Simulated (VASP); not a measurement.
# Fe2CoO4 with SCAN: from relaxation to properties, part 8 of 8

Aim: relax Fe2CoO4, then compute properties on the relaxed cell. Left out of this account: 1 further run (phonons: its modes failed a check). The start is a computed cell from the Materials Project.

VASP 6.6.1; SCAN, spin-polarised from a ferromagnetic start; plane waves and PAW (Fe, Co, O).

Still holding for the runs below: The magnetic state follows from one typed start and may not be the lowest.

So far. Step 12 (Volume scan with SCAN, volume scale 1.06): The pressure falls from -7.29 to -10.40 GPa. The parabola predicted -10.25 GPa, +0.15 GPa off. Step 14 (Fit for SCAN): The fitted volume lies +0.26 % from the relaxed one. At a finite cutoff and mesh the minimum of the energy and the zero of the stress don't quite coincide, and the relaxation stops at a threshold. The relaxed cell has a = 8.425 Å (conventional setting).

## Step 15: Optical spectrum (SCAN)

This step: SCAN, spin-polarised from a ferromagnetic start; plane waves and PAW (Fe, Co, O) (VASP 6.6.1).

LOPTICS sums transitions from filled to empty bands. The mesh is finer than in the run before. NBANDS is raised for it.

Input file INCAR:

```
SYSTEM = Fe2CoO4
PREC = Accurate
ENCUT = 520
EDIFF = 1E-06
NELM = 100
ISMEAR = 0
SIGMA = 0.05
LREAL = .FALSE.
ALGO = Normal
METAGGA = SCAN
LASPH = .TRUE.
NBANDS = 161
ISPIN = 2
MAGMOM = 4.151 4.151 4.151 4.151 2.8 2.8 0.379 0.379 0.379 0.379 0.379 0.379 0.379 0.379
LMAXMIX = 4
LORBIT = 11
LWAVE = .FALSE.
LCHARG = .FALSE.
KPAR = 8
LOPTICS = .TRUE.
NEDOS = 1500
CSHIFT = 0.1
```

Input file POSCAR:

```
Fe2CoO4
1.0
    0.0000000000      4.2126257770      4.2126257770
    4.2126257770      0.0000000000      4.2126257770
    4.2126257770      4.2126257770      0.0000000000
Fe Co O
4 2 8
Direct
    0.6250000000      0.6250000000      0.1250000000
    0.6250000000      0.1250000000      0.6250000000
    0.1250000000      0.6250000000      0.6250000000
    0.6250000000      0.6250000000      0.6250000000
    0.2500000000      0.2500000000      0.2500000000
    0.0000000000      0.0000000000      0.0000000000
    0.8655587884      0.8655587884      0.4033236349
    0.8655587884      0.4033236349      0.8655587884
    0.4033236349      0.8655587884      0.8655587884
    0.8655587884      0.8655587884      0.8655587884
    0.3844412116      0.3844412116      0.8466763651
    0.3844412116      0.8466763651      0.3844412116
    0.8466763651      0.3844412116      0.3844412116
    0.3844412116      0.3844412116      0.3844412116
```

Input file KPOINTS:

```
Automatic mesh
0
Gamma
6 6 6
0 0 0
```

Potentials, in the order of the species: Fe, Co and O (PBE family, release 64).

Command:

```console
$ mpirun -np 8 vasp_std
```

Log:

```text
[... set-up lines as in an earlier step ...]
 entering main loop
       N       E                     dE             d eps       ncg     rms          rms(c)
DAV:   1     0.959614788462E+03    0.95961E+03   -0.31790E+04 10312   0.737E+02
DAV:   2    -0.535135539312E+02   -0.10131E+04   -0.84430E+03 10304   0.228E+02
DAV:   3    -0.219410588106E+03   -0.16590E+03   -0.14283E+03 11312   0.958E+01
DAV:   4    -0.226714170803E+03   -0.73036E+01   -0.72202E+01 11912   0.212E+01
DAV:   5    -0.226799164410E+03   -0.84994E-01   -0.84926E-01 14152   0.217E+00    0.536E+01
DAV:   6    -0.213499923986E+03    0.13299E+02   -0.10511E+02 14998   0.755E+01    0.964E+01
DAV:   7    -0.175608098242E+03    0.37892E+02   -0.25262E+01 13665   0.489E+01    0.534E+01
DAV:   8    -0.176637692098E+03   -0.10296E+01   -0.14869E+01 14446   0.309E+01    0.337E+01
DAV:   9    -0.176443269351E+03    0.19442E+00   -0.40790E+00 14354   0.264E+01    0.288E+01
DAV:  10    -0.176263261561E+03    0.18001E+00   -0.49329E+00 13832   0.131E+01    0.150E+01
DAV:  11    -0.177383486599E+03   -0.11202E+01   -0.14683E+00 13448   0.636E+00    0.599E+00
DAV:  12    -0.177411218190E+03   -0.27732E-01   -0.23825E-01 13422   0.500E+00    0.230E+00
DAV:  13    -0.177440554246E+03   -0.29336E-01   -0.13622E-01 11880   0.156E+00    0.120E+00
DAV:  14    -0.177441211724E+03   -0.65748E-03   -0.91039E-03 13504   0.610E-01    0.777E-01
DAV:  15    -0.177443308320E+03   -0.20966E-02   -0.47135E-03 13061   0.364E-01    0.516E-01
DAV:  16    -0.177443658900E+03   -0.35058E-03   -0.82670E-04 14622   0.249E-01    0.287E-01
DAV:  17    -0.177443274828E+03    0.38407E-03   -0.51658E-04 16423   0.148E-01    0.194E-01
DAV:  18    -0.177442882480E+03    0.39235E-03   -0.35340E-04 15960   0.116E-01    0.108E-01
DAV:  19    -0.177442769534E+03    0.11295E-03   -0.24425E-04 13798   0.528E-02    0.570E-02
DAV:  20    -0.177442753192E+03    0.16342E-04   -0.62793E-05 17119   0.619E-02    0.189E-02
DAV:  21    -0.177442688688E+03    0.64505E-04   -0.34493E-05 13343   0.209E-02    0.163E-02
DAV:  22    -0.177442685910E+03    0.27773E-05   -0.97273E-06 11191   0.102E-02    0.107E-02
DAV:  23    -0.177442718699E+03   -0.32788E-04   -0.21618E-07  6952   0.359E-03    0.519E-03
DAV:  24    -0.177442712106E+03    0.65931E-05   -0.15916E-07  5954   0.189E-03    0.215E-03
DAV:  25    -0.177442716797E+03   -0.46917E-05   -0.61444E-08  5919   0.198E-03    0.153E-03
DAV:  26    -0.177442715634E+03    0.11633E-05   -0.13984E-08  5885   0.640E-04    0.759E-04
DAV:  27    -0.177442714916E+03    0.71794E-06   -0.20269E-09  5884   0.469E-04
   1 F= -.17744271E+03 E0= -.17744271E+03  d E =-.362685E-07  mag=    25.9999
 optical routines
 imaginary and real dielectric function
 direction            1
 direction            2
 direction            3
```

It took 10 min on 8 MPI ranks of Intel Xeon Platinum 8488C (Sapphire Rapids), shared host; peak memory 9.6 GiB; 80 min of CPU time.

Parts of OUTCAR (step 15):

```text
   k-points           NKPTS =     16   k-points in BZ     NKDIM =     16   number of bands    NBANDS=    161

   NELECT =      98.0000    total number of electrons

 E-fermi :   4.4008

 spin component 1
 k-point     1 :       0.0000    0.0000    0.0000
  band No.  band energies     occupation
    ...
     58       3.9444      1.00000
     59       3.9444      1.00000
     60       3.9446      1.00000
     61       4.2516      0.99999
     62       4.2519      0.99999
     63       7.2560      0.00000
     64      11.7296      0.00000
     65      12.0242      0.00000
     66      12.0242      0.00000
     67      12.0244      0.00000
    ...

 k-point     2 :       0.1667    0.0000    0.0000
  band No.  band energies     occupation
    ...
     58       3.7448      1.00000
     59       3.9060      1.00000
     60       3.9061      1.00000
     61       4.1781      1.00000
     62       4.1784      1.00000
     63       7.6780      0.00000
     64      11.4417      0.00000
     65      12.1000      0.00000
     66      12.1001      0.00000
     67      12.2130      0.00000
    ...

  Total       -0.0007843     -0.0007843     -0.0007843      0.0000000     -0.0000000      0.0000000
  in kB       -0.0084049     -0.0084049     -0.0084049      0.0000000     -0.0000000      0.0000000
  external PRESSURE =      -0.0084049 kB  Pullay stress =       0.0000000 kB

 POSITION                                       TOTAL-FORCE (eV/Angst)
 -----------------------------------------------------------------------------------
      3.15947      3.15947      5.26578         0.000000      0.000000      0.000000
      3.15947      5.26578      3.15947         0.000000      0.000000      0.000000
      5.26578      3.15947      3.15947         0.000000      0.000000      0.000000
      5.26578      5.26578      5.26578         0.000000      0.000000      0.000000
      2.10631      2.10631      2.10631         0.000000      0.000000      0.000000
      0.00000      0.00000      0.00000         0.000000      0.000000      0.000000
      5.34533      5.34533      7.29255        -0.000141     -0.000141      0.000141
      5.34533      7.29255      5.34533        -0.000141      0.000141     -0.000141
      7.29255      5.34533      5.34533         0.000141     -0.000141     -0.000141
      7.29255      7.29255      7.29255         0.000141      0.000141      0.000141
      5.18624      5.18624      3.23901         0.000141      0.000141     -0.000141
      5.18624      3.23901      5.18624         0.000141     -0.000141      0.000141
      3.23901      5.18624      5.18624        -0.000141      0.000141      0.000141
      3.23901      3.23901      3.23901        -0.000141     -0.000141     -0.000141
 -----------------------------------------------------------------------------------
    total drift:                               -0.000000     -0.000000     -0.000000

  FREE ENERGIE OF THE ION-ELECTRON SYSTEM (eV)
  ---------------------------------------------------
  free  energy   TOTEN  =      -177.4427149161 eV

  energy  without entropy=     -177.4427148798  energy(sigma->0) =     -177.44271490

 plasma frequency squared (from intraband transitions) (eV^2)
  --------------------------------------------------------------------------------------
       0.000       0.000      -0.000
      -0.000       0.000       0.000
      -0.000       0.000       0.000

[... 12 parts as in an earlier step ...]

[... 10 further parts left out ...]
```

With so small a gap the low-energy part of the spectrum hangs on the few k-points near the gap and is not converged. These are independent-particle spectra without excitons or local fields, and fine structure depends on the mesh and on CSHIFT.

Numbers from this step:

```yaml
scf_cycles: 27
bands: 161
irreducible_k_points: 16
free_energy_toten: -177.4427 eV
fermi_energy: 4.401 eV
pressure: -8.40e-4 GPa
moment_of_the_cell_from_the_last_line_of_the_log: 26.00 μB
gap_on_the_k_mesh: 0.2976 eV
least_direct_gap_on_the_k_mesh: 0.2976 eV
```

The imaginary dielectric function, xx has structure finer than the step of the table below, so its rows give means over 1 eV, whole bins alone (the curve runs from 0 to 25.0 eV). Peaks (eV: height): 1.0: 5.70, 2.9: 4.12, 5.4: 6.21, 16.4: 2.43.

Table of imaginary dielectric function, xx by photon energy; means over each step:

```
photon energy (eV)  imaginary dielectric function, xx
                 1                               3.04
                 2                               2.16
                 3                               3.25
                 4                               2.35
                 5                               5.12
                 6                               5.00
                 7                               3.47
                 8                               2.10
                 9                               1.81
                10                               1.44
                11                               1.46
                12                               1.68
                13                               1.98
                14                               2.08
                15                               2.01
                16                               2.24
                17                               2.11
                18                               2.22
                19                               1.99
                20                               1.30
                21                              0.984
                22                               1.12
                23                              0.939
                24                              0.661
```

Table of real dielectric function, xx by photon energy:

```
photon energy (eV)  real dielectric function, xx
               0.0                          7.79
               0.5                          8.46
               1.0                          8.16
               1.5                          5.27
               2.0                          4.64
               2.5                          5.99
               3.0                          4.39
               3.5                          4.08
               4.0                          5.09
               4.5                          6.13
               5.0                          4.90
               5.5                          3.01
               6.0                          1.25
               6.5                          1.39
               7.0                         0.309
               7.5                         0.370
               8.0                         0.716
               8.5                          1.01
               9.0                         0.965
               9.5                          1.17
              10.0                          1.34
              10.5                          1.58
              11.0                          1.69
              11.5                          1.80
              12.0                          1.83
              12.5                          1.85
              13.0                          1.73
              13.5                          1.56
              14.0                          1.48
              14.5                          1.31
              15.0                          1.40
              15.5                          1.35
              16.0                          1.23
              16.5                         0.854
              17.0                         0.673
              17.5                         0.887
              18.0                         0.454
              18.5                         0.297
              19.0                        -0.129
              19.5                        -0.248
              20.0                        -0.139
              20.5                       -0.0464
              21.0                         0.185
              21.5                         0.306
              22.0                         0.262
              22.5                         0.148
              23.0                       -0.0398
              23.5                        0.0377
              24.0                         0.184
              24.5                         0.223
```

## Step 16: Band structure (SCAN), changed input

The mesh alone shows little of the dispersion and can miss band extrema, so KPOINTS_OPT adds a path through the symmetry points after the self-consistent cycle. Some settings are moved from the usual, to see what they do.

Input file INCAR:

```
SYSTEM = Fe2CoO4
PREC = Accurate
ENCUT = 700
EDIFF = 1E-06
NELM = 100
ISMEAR = -4
SIGMA = 0.02
LREAL = .FALSE.
ALGO = Normal
METAGGA = SCAN
LASPH = .TRUE.
NBANDS = 103
ISPIN = 2
MAGMOM = 4.151 4.151 4.151 4.151 2.8 2.8 0.379 0.379 0.379 0.379 0.379 0.379 0.379 0.379
LMAXMIX = 4
LORBIT = 11
LWAVE = .FALSE.
LCHARG = .FALSE.
KPAR = 8
```

POSCAR is that of step 15.

Input file KPOINTS:

```
Automatic mesh
0
Gamma
4 4 4
0 0 0
```

Input file KPOINTS_OPT:

```
Line mode
12
Line-mode
Reciprocal
  0.00000000   0.00000000   0.00000000 GAMMA
  0.50000000   0.00000000   0.50000000 X

  0.50000000   0.00000000   0.50000000 X
  0.50000000   0.25000000   0.75000000 W

  0.50000000   0.25000000   0.75000000 W
  0.37500000   0.37500000   0.75000000 K

  0.37500000   0.37500000   0.75000000 K
  0.00000000   0.00000000   0.00000000 GAMMA

  0.00000000   0.00000000   0.00000000 GAMMA
  0.50000000   0.50000000   0.50000000 L

  0.50000000   0.50000000   0.50000000 L
  0.62500000   0.25000000   0.62500000 U

  0.62500000   0.25000000   0.62500000 U
  0.50000000   0.25000000   0.75000000 W

  0.50000000   0.25000000   0.75000000 W
  0.50000000   0.50000000   0.50000000 L

  0.50000000   0.50000000   0.50000000 L
  0.37500000   0.37500000   0.75000000 K

  0.62500000   0.25000000   0.62500000 U
  0.50000000   0.00000000   0.50000000 X
```

Command:

```console
$ mpirun -np 8 vasp_std
```

Log:

```text
[... set-up lines as in an earlier step ...]
 entering main loop
       N       E                     dE             d eps       ncg     rms          rms(c)
DAV:   1     0.121384387053E+04    0.12138E+04   -0.47906E+04  3296   0.144E+03
DAV:   2     0.209824192419E+02   -0.11929E+04   -0.10195E+04  3296   0.379E+02
DAV:   3    -0.210162748302E+03   -0.23115E+03   -0.19694E+03  3520   0.167E+02
DAV:   4    -0.226463670008E+03   -0.16301E+02   -0.15951E+02  3745   0.484E+01
[...]
DAV:  25    -0.177492260546E+03    0.25702E-05   -0.30811E-08  1858   0.979E-04    0.168E-03
DAV:  26    -0.177492259103E+03    0.14430E-05   -0.97036E-09  1837   0.599E-04    0.349E-04
DAV:  27    -0.177492259068E+03    0.35572E-07   -0.46472E-09  1823   0.399E-04
   1 F= -.17749226E+03 E0= -.17749226E+03  d E =0.000000E+00  mag=    26.0000
 -----------------------------------------------------------------------------
|                                                                             |
|           W    W    AA    RRRRR   N    N  II  N    N   GGGG   !!!           |
|           W    W   A  A   R    R  NN   N  II  NN   N  G    G  !!!           |
|           W    W  A    A  R    R  N N  N  II  N N  N  G       !!!           |
|           W WW W  AAAAAA  RRRRR   N  N N  II  N  N N  G  GGG   !            |
|           WW  WW  A    A  R   R   N   NN  II  N   NN  G    G                |
|           W    W  A    A  R    R  N    N  II  N    N   GGGG   !!!           |
|                                                                             |
|     Changing the smearing to ISMEAR=1 (the default) for those parts of      |
|     this job that use k-points specified in line-mode.                      |
|                                                                             |
 -----------------------------------------------------------------------------

 Start KPOINTS_OPT (optional k-point list driver)
k-point batch [1-8\120]
       N       E                     dE             ncg
DAV:   1     0.887505744300E+04    0.23971E+04     3296
DAV:   2     0.243563453222E+03   -0.86315E+04     3296
DAV:   3    -0.137191404045E+04   -0.16155E+04     3528
DAV:   4    -0.148608347933E+04   -0.11417E+03     3776
DAV:   5    -0.148790776352E+04   -0.18243E+01     4266
DAV:   6    -0.148795272400E+04   -0.44960E-01     4523
DAV:   7    -0.148795358471E+04   -0.86071E-03     4353
DAV:   8    -0.148795360565E+04   -0.20936E-04     4435
DAV:   9    -0.148795360599E+04   -0.34502E-06     2889
[...]
k-point batch [65-72\120]
       N       E                     dE             ncg
DAV:   1     0.886609179330E+04   -0.12282E+05     3296
```

The job ended after 19 min (8 MPI ranks).

The run was cut off at its time limit.

The self-consistent loop had finished, and the limit fell in the path of KPOINTS_OPT; fewer path points or more time would be the way on.

## Step 17: Outcome

```yaml
relaxed_volume: 10.68 Å³/atom
relaxed_conventional_cell_a_b_c: 8.425, 8.425, 8.425 Å
space_group_after_relaxing_within_0p02_a: Fd-3m (No. 227)
moment_of_the_cell_6x6x6_mesh: 26 μB
largest_site_moment_6x6x6_mesh: 4.15 μB on Fe1
band_gap: 0.297 eV, direct
gap_among_the_points_of_the_dos_mesh_alone_an_upper_bound: 0.298 eV
bulk_modulus_from_the_fit: 198 GPa
volume_from_the_fit: 10.7 Å³/atom
strongest_peak_of_eps_2_mean_over_directions: 5.36 eV
```

With SCAN, Fe2CoO4 relaxes to 10.68 Å³/atom in space group Fd-3m, has a direct gap of 0.297 eV, keeps moments of up to 4.15 μB (6×6×6 mesh) and has a bulk modulus of 198 GPa at fixed shape and positions, an upper bound. Not obtained: band structure (SCAN), changed input, because the run hit its time limit. Bands along the symmetry lines (SCAN), spin up: The path shows a direct gap of 3.00 eV (valence top at Γ, conduction bottom at Γ). Bands along the symmetry lines (SCAN), spin down: On this path the gap is indirect, 0.56 eV, with the valence top at L and the conduction bottom at Γ. The least direct gap is 0.62 eV. Semilocal functionals usually underestimate gaps. Only the typed magnetic starts were tried, so the magnetic ground state may differ and with it the other results. No search among competing phases was made, and a listed structure need not be the one stable at ambient conditions. All values are for a static lattice at zero temperature.

[Lines on the potential files, build, host, timing and source positions are cut from VASP's logs without a mark.]

[Logs are printed without paths, hosts, clocks, repeated set-up lines and the standing remarks that a program may print on its own settings, such as how far it seeks lower states.]

[Hosts, paths, dates, database ids (printed as entryN), source tags and the programs' standing remarks are cut or masked in the printed files.]

[A measured line is paired with the nearest computed mode of its activity, which favours agreement.]

[In band tables of VASP the shares of atoms and orbitals are scaled to a sum of 1 inside the atoms' spheres.]
